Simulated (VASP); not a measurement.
# CO₂: forms and broadenings of the independent-particle spectrum

CO₂, Cmce (no. 64), 6 atoms in the cell. PBE, independent-particle dielectric function; PAW potentials O, C (PBE set).

## Input

INCAR.step1:
```
  PREC = Accurate
  ENCUT = 460
  ISMEAR = 0
  SIGMA = 0.02
  EDIFF = 1E-8
  LASPH = True
  KPAR = 4
  LWAVE = False
  LCHARG = False
  LEPSILON = True
```

INCAR.step2, as INCAR.step1 but for:
```
- LWAVE = False
- LEPSILON = True
+ LWAVE = True
+ NBANDS = 80
```

INCAR.step3:
```
  PREC = Accurate
  ENCUT = 460
  ISMEAR = 0
  SIGMA = 0.02
  EDIFF = 1E-7
  LASPH = True
  KPAR = 4
  LWAVE = False
  LCHARG = False
  LOPTICS = True
  NBANDS = 80
  NEDOS = 2000
  CSHIFT = 0.1
  ALGO = None
  NELM = 1
  ISTART = 1
```

INCAR.step4, as INCAR.step3 but for:
```
+ LNABLA = True
```

INCAR.step5, as INCAR.step4 but for:
```
- LNABLA = True
+ LPEAD = True
+ IPEAD = 1
```

INCAR.step6, as INCAR.step5 but for:
```
- IPEAD = 1
+ IPEAD = 3
```

INCAR.step7 changes the same tag again: IPEAD = 4.

INCAR.step8, as INCAR.step7 but for:
```
- CSHIFT = 0.1
- LPEAD = True
- IPEAD = 4
+ CSHIFT = 0.01
```

INCAR.step9, as INCAR.step8 but for:
```
- CSHIFT = 0.01
+ CSHIFT = 0.05
```

INCAR.step10 changes the same tag again: CSHIFT = 0.2.

INCAR.step11, as INCAR.step10 but for:
```
- ISMEAR = 0
- CSHIFT = 0.2
+ ISMEAR = -5
+ CSHIFT = 0.1
```

INCAR.step12, as INCAR.step11 but for:
```
- ISMEAR = -5
- SIGMA = 0.02
+ ISMEAR = 0
+ SIGMA = 0.2
```

INCAR.step13, as INCAR.step12 but for:
```
- SIGMA = 0.2
+ SIGMA = 0.02
+ OMEGAMAX = 12
```

INCAR.step14, as INCAR.step13 but for:
```
- OMEGAMAX = 12
+ OMEGAMAX = 60
```

KPOINTS:
```
k-points
0
Gamma
  5 5 3
```

POSCAR:
```
CO2
1.0
    2.6359112300     -2.3873781200      0.0000000000
    2.6359112300      2.3873781200      0.0000000000
    0.0000000000      0.0000000000      6.5871749100
O C
4 2
Direct
    0.3065085700      0.6934914300      0.6081566100
    0.6934914300      0.3065085700      0.3918433900
    0.1934914300      0.8065085700      0.1081566100
    0.8065085700      0.1934914300      0.8918433900
    0.5000000000      0.5000000000      0.5000000000
    0.0000000000      0.0000000000      0.0000000000
```

Commands (each step's output is kept before the next begins):
```
cat potpaw_PBE.64/O/POTCAR potpaw_PBE.64/C/POTCAR > POTCAR
cp INCAR.step1 INCAR
mpirun -np 4 vasp_std > vasp.out
rm WAVECAR CHG
cp INCAR.step2 INCAR
mpirun -np 4 vasp_std > vasp.out
cp INCAR.step3 INCAR
mpirun -np 4 vasp_std > vasp.out
cp INCAR.step4 INCAR
mpirun -np 4 vasp_std > vasp.out
cp INCAR.step5 INCAR
mpirun -np 4 vasp_std > vasp.out
cp INCAR.step6 INCAR
mpirun -np 4 vasp_std > vasp.out
cp INCAR.step7 INCAR
mpirun -np 4 vasp_std > vasp.out
cp INCAR.step8 INCAR
mpirun -np 4 vasp_std > vasp.out
cp INCAR.step9 INCAR
mpirun -np 4 vasp_std > vasp.out
cp INCAR.step10 INCAR
mpirun -np 4 vasp_std > vasp.out
cp INCAR.step11 INCAR
mpirun -np 4 vasp_std > vasp.out
cp INCAR.step12 INCAR
mpirun -np 4 vasp_std > vasp.out
cp INCAR.step13 INCAR
mpirun -np 4 vasp_std > vasp.out
cp INCAR.step14 INCAR
mpirun -np 4 vasp_std > vasp.out
```

## Result

- Direct gap on the mesh (eV): 7.17
- Gap on the mesh (eV): 6.67
- Bands: 80

One ground state, settings moved in the last step alone:

| Settings | ε at zero frequency | Mean energy of the absorption, weighted by Im ε (eV) | Time (s) |
|---|---|---|---|
| longitudinal form, CSHIFT 0.1 | 2.49 | 11.83 | 3 |
| transversal form (LNABLA) | 2.33 | 11.91 | 3 |
| finite differences (LPEAD), order 1 | 2.46 | 11.82 | 4 |
| finite differences (LPEAD), order 3 | 2.50 | 11.83 | 7 |
| finite differences (LPEAD), order 4 | 2.50 | 11.83 | 8 |
| CSHIFT 0.01 | 2.49 | 11.92 | 3 |
| CSHIFT 0.05 | 2.49 | 11.84 | 3 |
| CSHIFT 0.2 | 2.49 | 11.82 | 3 |
| tetrahedron method | 2.51 | 11.83 | 3 |
| SIGMA 0.2 | 2.50 | 11.83 | 3 |
| OMEGAMAX 12, which cuts the spectrum short | 1.87 | – | 3 |
| OMEGAMAX 60 | 2.49 | 11.83 | 3 |

The mean energy covers the spectrum up to 20 eV.

On the same mesh, density-functional perturbation theory with local fields gives ε = 2.03.

Limits: The 5×5×3 mesh is coarse for a spectrum: peaks stand apart that a denser mesh merges; ε and the spectrum are means over the tensor's diagonal, which can differ by direction here.

VASP 6.6.1 took 136 s on 4 cores (Intel Xeon Platinum 8488C (Sapphire Rapids)), a shared host.
